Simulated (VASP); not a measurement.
# Si (P-6m2) in VASP: notebook

Si is run at these levels: r2SCAN; tasks: single point.

All numbers are computed with VASP 6.6.1; they aren't measurements. Logs are shortened: lines on timing, memory, paths and dates and some standing lists are left out, and cuts for length are marked.

**1. The cell of the first run**

It takes space group P-6m2 (No. 187, hexagonal). The conventional cell has a = 3.832 Å, b = 3.832 Å, c = 15.684 Å, α = 90.00°, β = 90.00°, γ = 120.00°. Within 3.1 Å of Si (site symmetry 3m) lie 4 Si at 2.35 to 2.37 Å. Within 3.1 Å of Si (site symmetry 3m) lie 4 Si at 2.35 to 2.37 Å. Si (site symmetry 3m) has 3 Si at 2.35 Å within 3.1 Å. Si (site symmetry 3m) has 4 Si at 2.35 to 2.37 Å within 3.1 Å.

**2. Single point, r2SCAN (the distance across one plane changed)**

POSCAR reads:

```
Si
1.0
   -3.8319083606      0.0000000000      0.0000000000
   -1.9159541803     -3.3185299852      0.0000000000
    0.0000000000      0.0000000000     15.6836398318
Si
8
Direct
    0.3333333333      0.3333333333      0.5309600305
    0.3333333333      0.3333333333      0.1266010945
    0.6666666667      0.6666666667      0.7331394986
    0.6666666667      0.6666666667      0.3287805625
    0.3333333333      0.3333333333      0.6821167776
    0.3333333333      0.3333333333      0.2777578416
    0.6666666667      0.6666666667      0.0755783735
    0.6666666667      0.6666666667      0.4799373096
```

INCAR.step1 reads:

```
SYSTEM = Si
PREC = Accurate
ENCUT = 520
ISMEAR = 0
SIGMA = 0.05
LREAL = .False.
LASPH = .True.
NELM = 60
NBANDS = 26
GGA = PE
ALGO = Normal
EDIFF = 1E-4
LWAVE = .True.
LCHARG = .False.
```

INCAR.step2 reads:

```
SYSTEM = Si
PREC = Accurate
ENCUT = 520
EDIFF = 1E-7
ISMEAR = 0
SIGMA = 0.05
LREAL = .False.
LASPH = .True.
NELM = 60
ALGO = Normal
ISIF = 2
LWAVE = .False.
LCHARG = .True.
METAGGA = R2SCAN
LMIXTAU = .True.
LELF = .True.
LVHAR = .True.
NBANDS = 26
ISTART = 1
```

KPOINTS reads:

```
regular mesh
0
Gamma
  8 8 2
  0 0 0
```

Potentials or basis: VASP PAW PBE potentials, release 64 (Si).

The run is started by

```console
cat potpaw_PBE.64/Si/POTCAR > POTCAR
cp INCAR.step1 INCAR
mpirun -np 1 vasp_std > vasp.out
cp INCAR.step2 INCAR
mpirun -np 1 vasp_std > vasp.out
```

OUTCAR:

```text
SYSTEM = Si
   PREC = Accurate
   ENCUT = 520
   EDIFF = 1E-7
   ISMEAR = 0
   LREAL = .False.
   LASPH = .True.
   NELM = 60
   ISIF = 2
   METAGGA = R2SCAN
   ISTART = 1

 ion  position               nearest neighbor table
   1  0.333  0.333  0.531-   8 2.35   8 2.35   8 2.35   5 2.37
   2  0.333  0.333  0.127-   7 2.35   7 2.35   7 2.35   6 2.37
   3  0.667  0.667  0.733-   5 2.35   5 2.35   5 2.35
   4  0.667  0.667  0.329-   6 2.35   6 2.35   6 2.35   8 2.37
   5  0.333  0.333  0.682-   3 2.35   3 2.35   3 2.35   1 2.37
   6  0.333  0.333  0.278-   4 2.35   4 2.35   4 2.35   2 2.37
   7  0.667  0.667  0.076-   2 2.35   2 2.35   2 2.35
   8  0.667  0.667  0.480-   1 2.35   1 2.35   1 2.35   4 2.37

  LATTYP: Found a hexagonal cell.
 ALAT       =     3.8319083606
 C/A-ratio  =     4.0929057681

  Lattice vectors:

 A1 = (   1.9159541803,   3.3185299852,   0.0000000000)
 A2 = (  -3.8319083606,   0.0000000000,   0.0000000000)
 A3 = (   0.0000000000,   0.0000000000,  15.6836398318)

Analysis of symmetry for initial positions (statically):
=====================================================================
 Subroutine PRICEL returns:
 Original cell was already a primitive cell.

 Routine SETGRP: Setting up the symmetry group for a
 hexagonal supercell.

 Subroutine GETGRP returns: Found 12 space group operations
 (whereof  6 operations were pure point group operations)
 out of a pool of 24 trial point group operations.

The static configuration has the point symmetry C_3v.
 The point group associated with its full space group is D_3h.

Analysis of symmetry for dynamics (positions and initial velocities):
=====================================================================
 Subroutine PRICEL returns:
 Original cell was already a primitive cell.

 Routine SETGRP: Setting up the symmetry group for a
 hexagonal supercell.

 Subroutine GETGRP returns: Found 12 space group operations
 (whereof  6 operations were pure point group operations)
 out of a pool of 24 trial point group operations.

The dynamic configuration has the point symmetry C_3v.
 The point group associated with its full space group is D_3h.

 Subroutine INISYM returns: Found 12 space group operations
 (whereof  6 operations are pure point group operations),
 and found     1 'primitive' translations

----------------------------------------------------------------------------------------

                                     Primitive cell

  volume of cell :     199.4379

  direct lattice vectors                    reciprocal lattice vectors
    -3.831908361  0.000000000  0.000000000    -0.260966575  0.150669122  0.000000000
    -1.915954180 -3.318529985  0.000000000     0.000000000 -0.301338244  0.000000000
     0.000000000  0.000000000 15.683639832     0.000000000  0.000000000  0.063760709

  length of vectors
     3.831908361  3.831908361 15.683639832     0.301338244  0.301338244  0.063760709

  position of ions in fractional coordinates (direct lattice)
     0.333333333  0.333333333  0.530960030
     0.333333333  0.333333333  0.126601095
     0.666666667  0.666666667  0.733139499
     0.666666667  0.666666667  0.328780563
     0.333333333  0.333333333  0.682116778
     0.333333333  0.333333333  0.277757842
     0.666666667  0.666666667  0.075578374
     0.666666667  0.666666667  0.479937310

  ion indices of the primitive-cell ions
   primitive index   ion index
                 1           1
                 2           2
                 3           3
                 4           4
                 5           5
                 6           6
                 7           7
                 8           8

----------------------------------------------------------------------------------------

 KPOINTS: regular mesh

Automatic generation of k-mesh.
 Grid dimensions read from file:
 generate k-points for:    8    8    2

 Generating k-lattice:

  Cartesian coordinates                     Fractional coordinates (reciprocal lattice)
    -0.032620822  0.018833640  0.000000000     0.125000000 -0.000000000  0.000000000
     0.000000000 -0.037667281  0.000000000     0.000000000  0.125000000  0.000000000
     0.000000000  0.000000000  0.031880355     0.000000000  0.000000000  0.500000000

  Length of vectors
     0.037667281  0.037667281  0.031880355

  Shift w.r.t. Gamma in fractional coordinates (k-lattice)
     0.000000000  0.000000000  0.000000000

 Subroutine IBZKPT returns following result:
 ===========================================

 Found     20 irreducible k-points:

 Following reciprocal coordinates:
            Coordinates               Weight
  0.000000  0.000000  0.000000      1.000000
  0.125000 -0.000000  0.000000      6.000000
  0.250000 -0.000000  0.000000      6.000000
  0.375000  0.000000  0.000000      6.000000
  0.500000 -0.000000  0.000000      3.000000
  0.250000  0.125000  0.000000      6.000000
[... 12 lines left out ...]
  0.500000  0.250000  0.500000      6.000000
 -0.375000  0.250000  0.500000      6.000000
   k-points           NKPTS =     20   k-points in BZ     NKDIM =     20   number of bands    NBANDS=     26
   number of dos      NEDOS =    301   number of ions     NIONS =      8
   total plane-waves  NPLWV =  94080
   dimension x,y,z NGX =    28 NGY =   28 NGZ =  120
   dimension x,y,z NGXF=    56 NGYF=   56 NGZF=  240
   ions per type =               8
   NGX,Y,Z   is equivalent  to a cutoff of  12.15, 12.15, 12.72 a.u.
   NGXF,Y,Z  is equivalent  to a cutoff of  24.30, 24.30, 25.44 a.u.
 SYSTEM =  Si
   PREC   = accura    normal or accurate (medium, high low for compatibility)
   ISTART =      1    job   : 0-new  1-cont  2-samecut
   ICHARG =      0    charge: 1-file 2-atom 10-const
   ISPIN  =      1    spin polarized calculation?
   LNONCOLLINEAR =      F non collinear calculations
   LSORBIT =      F    spin-orbit coupling
   LASPH  =      T    aspherical Exc in radial PAW
   ENCUT  =  520.0 eV  38.22 Ry    6.18 a.u.   7.12  7.12 29.16*2*pi/ulx,y,z
   NELM   =     60;   NELMIN=  2; NELMDL=  0     # of ELM steps
   EDIFF  = 0.1E-06   stopping-criterion for ELM
   LREAL  =      F    real-space projection
   EDIFFG = 0.1E-05   stopping-criterion for IOM
   NSW    =      0    number of steps for IOM
   IBRION =     -1    ionic relax: 0-MD 1-quasi-New 2-CG
   NFREE  =      0    steps in history (QN), initial steepest desc. (CG)
   ISIF   =      2    stress and relaxation
   ISYM   =      2    0-nonsym 1-usesym 2-fastsym
   POTIM  = 0.5000    time-step for ionic-motion
   TEBEG  =    0.0;   TEEND  =   0.0 temperature during run
   PSTRESS=    0.0 pullay stress
   NELECT =      32.0000    total number of electrons
   NUPDOWN=      -1.0000    fix difference up-down
   EMIN   =  10.00;   EMAX   =-10.00  energy-range for DOS
   EFERMI =   0.00;   METHOD = LEGACY
   ISMEAR =     0;   SIGMA  =   0.05  broadening in eV -4-tet -1-fermi 0-gaus
   EFERMI_NEDOS =   21; number of points for ismear=-14 and -15
   IALGO  =     38    algorithm
   IMIX   =      4    mixing-type and parameters
     AMIX     =   0.40;   BMIX     =  1.00
     AMIX_MAG =   1.60;   BMIX_MAG =  1.00
  volume/ion in A,a.u.               =      24.93       168.23
  Fermi-wavevector in a.u.,A,eV,Ry     =   0.889588  1.681078 10.767199  0.791367
  Thomas-Fermi vector in A             =   2.011168
   LORBIT       =      0    0 simple, 1 ext, 2 COOP (PROOUT), +10 PAW based schemes
   METAGGA = R2SCAN    functional components
   LHFCALC =     F    Hartree Fock is set to
   AEXX    =    0.0000 exact exchange contribution
   IVDW    =     0    specifies the selected vdW correction
   LEPSILON=     F    determine dielectric tensor
   LRPA    =     F    only Hartree local field effects (RPA)
 non-spin polarized calculation
 Gauss-broadening in eV      SIGMA  =   0.05
  energy-cutoff  :      520.00
  volume of cell :      199.44
 maximum number of plane-waves:      5412
   NGX = 15   NGY = 15   NGZ = 59

 number of electron      31.9999998 magnetization

 Free energy of the ion-electron system (eV)
  ---------------------------------------------------
  ext. energy  EPLUGINS =         0.00000000
  ---------------------------------------------------
  free energy    TOTEN  =       -67.15587864 eV

  energy without entropy =      -67.14638097  energy(sigma->0) =      -67.15112980

 E-fermi :   3.5569     XC(G=0):  -8.6131

 val. band max:        3.5553443566   @ k =   0.5000   0.1250   0.0000
 cond. band min:       3.5661890085   @ k =   0.2500   0.1250   0.5000
 fundamental gap:      0.0108446519
 Fermi energy:         3.5568970009

 k-point     1 :       0.0000    0.0000    0.0000
  band No.  band energies     occupation
      1      -8.7981      2.00000
      2      -8.1926      2.00000
      3      -7.3861      2.00000
      4      -6.7564      2.00000
      5      -3.0097      2.00000
      6      -1.3061      2.00000
[... 18 lines left out ...]
     25       7.3968      0.00000
     26       7.6470      0.00000

 k-point     2 :       0.1250   -0.0000    0.0000
  band No.  band energies     occupation
      1      -8.6076      2.00000
      2      -8.0025      2.00000
      3      -7.1946      2.00000
      4      -6.5609      2.00000
      5      -2.9212      2.00000
      6      -1.2552      2.00000
[... 18 lines left out ...]
     25       7.6152      0.00000
     26       8.2227      0.00000

 k-point     3 :       0.2500   -0.0000    0.0000
  band No.  band energies     occupation
      1      -8.0490      2.00000
      2      -7.4466      2.00000
      3      -6.6349      2.00000
      4      -5.9853      2.00000
      5      -2.9065      2.00000
      6      -1.5988      2.00000
[... 456 lines left out ...]
 k-point    19 :       0.5000    0.2500    0.5000
  band No.  band energies     occupation
      1      -6.6843      2.00000
      2      -6.1170      2.00000
      3      -5.3488      2.00000
      4      -4.5607      2.00000
      5      -4.0202      2.00000
      6      -3.2928      2.00000
[... 18 lines left out ...]
     25       8.8735      0.00000
     26       9.0771      0.00000

 k-point    20 :      -0.3750    0.2500    0.5000
  band No.  band energies     occupation
      1      -5.9558      2.00000
      2      -5.5079      2.00000
      3      -5.2584      2.00000
      4      -4.1232      2.00000
      5      -4.0513      2.00000
      6      -3.6747      2.00000
[... 18 lines left out ...]
     25       9.0432      0.00000
     26       9.3920      0.00000

------------------------ aborting loop because EDIFF is reached ----------------------------------------

  FORCE on cell =-STRESS in cart. coord.  units (eV):
  Direction    XX          YY          ZZ          XY          YZ          ZX
  --------------------------------------------------------------------------------------
  -------------------------------------------------------------------------------------
  Total       -0.5455912     -0.5455912     -1.1319023      0.0000000      0.0000000      0.0000000
  in kB       -4.3829873     -4.3829873     -9.0930962      0.0000000      0.0000000      0.0000000
  external PRESSURE =      -5.9530236 kB  Pullay stress =       0.0000000 kB

 VOLUME and BASIS-vectors are now :
 -----------------------------------------------------------------------------
  energy-cutoff  :      520.00
  volume of cell :      199.44
      direct lattice vectors                 reciprocal lattice vectors
    -3.831908361  0.000000000  0.000000000    -0.260966575  0.150669122  0.000000000
    -1.915954180 -3.318529985  0.000000000     0.000000000 -0.301338244  0.000000000
     0.000000000  0.000000000 15.683639832     0.000000000  0.000000000  0.063760709

 POSITION                                       TOTAL-FORCE (eV/Angst)
 -----------------------------------------------------------------------------------
     -1.91595     -1.10618      8.32739         0.000000      0.000000     -0.237529
     -1.91595     -1.10618      1.98557         0.000000      0.000000     -0.825148
     -3.83191     -2.21235     11.49830        -0.000000     -0.000000     -0.589422
     -3.83191     -2.21235      5.15648        -0.000000     -0.000000     -0.038450
     -1.91595     -1.10618     10.69807         0.000000      0.000000      0.825148
     -1.91595     -1.10618      4.35625         0.000000      0.000000      0.237529
     -3.83191     -2.21235      1.18534        -0.000000     -0.000000      0.589422
     -3.83191     -2.21235      7.52716        -0.000000     -0.000000      0.038450
 -----------------------------------------------------------------------------------
    total drift:                                0.000000      0.000000      0.000170

  FREE ENERGIE OF THE ION-ELECTRON SYSTEM (eV)
  ---------------------------------------------------
  free  energy   TOTEN  =       -67.1558786431 eV

  energy  without entropy=      -67.1463809653  energy(sigma->0) =      -67.15112980
```

Run time: 7.6 min. Hardware: 1 thread of Intel Xeon Platinum 8259CL at 2.50GHz (Skylake/Cascade Lake), shared host; peak memory 0.34 GiB.

Results:

- Free energy: -67.1559 eV
- Pressure: -0.6 GPa
- Largest force: 0.825 eV/Å
- Band gap on the k mesh: zero (bands 16 and 17 overlap by 0.33 eV)

Forces on the atoms (eV/Å):
```
Si   0.000  0.000 -0.238
Si   0.000  0.000 -0.825
Si   0.000  0.000 -0.589
Si   0.000  0.000 -0.038
Si   0.000  0.000  0.825
Si   0.000  0.000  0.238
Si   0.000  0.000  0.589
Si   0.000  0.000  0.038
```

Caveat: the cell differs from its parent crystal (the distance across one plane changed); semilocal functionals underestimate gaps, so a narrow gap can read as zero; the PAW data sets were made with another functional, which shifts forces and pressure a little.

(Continued in part 2 of 2.)
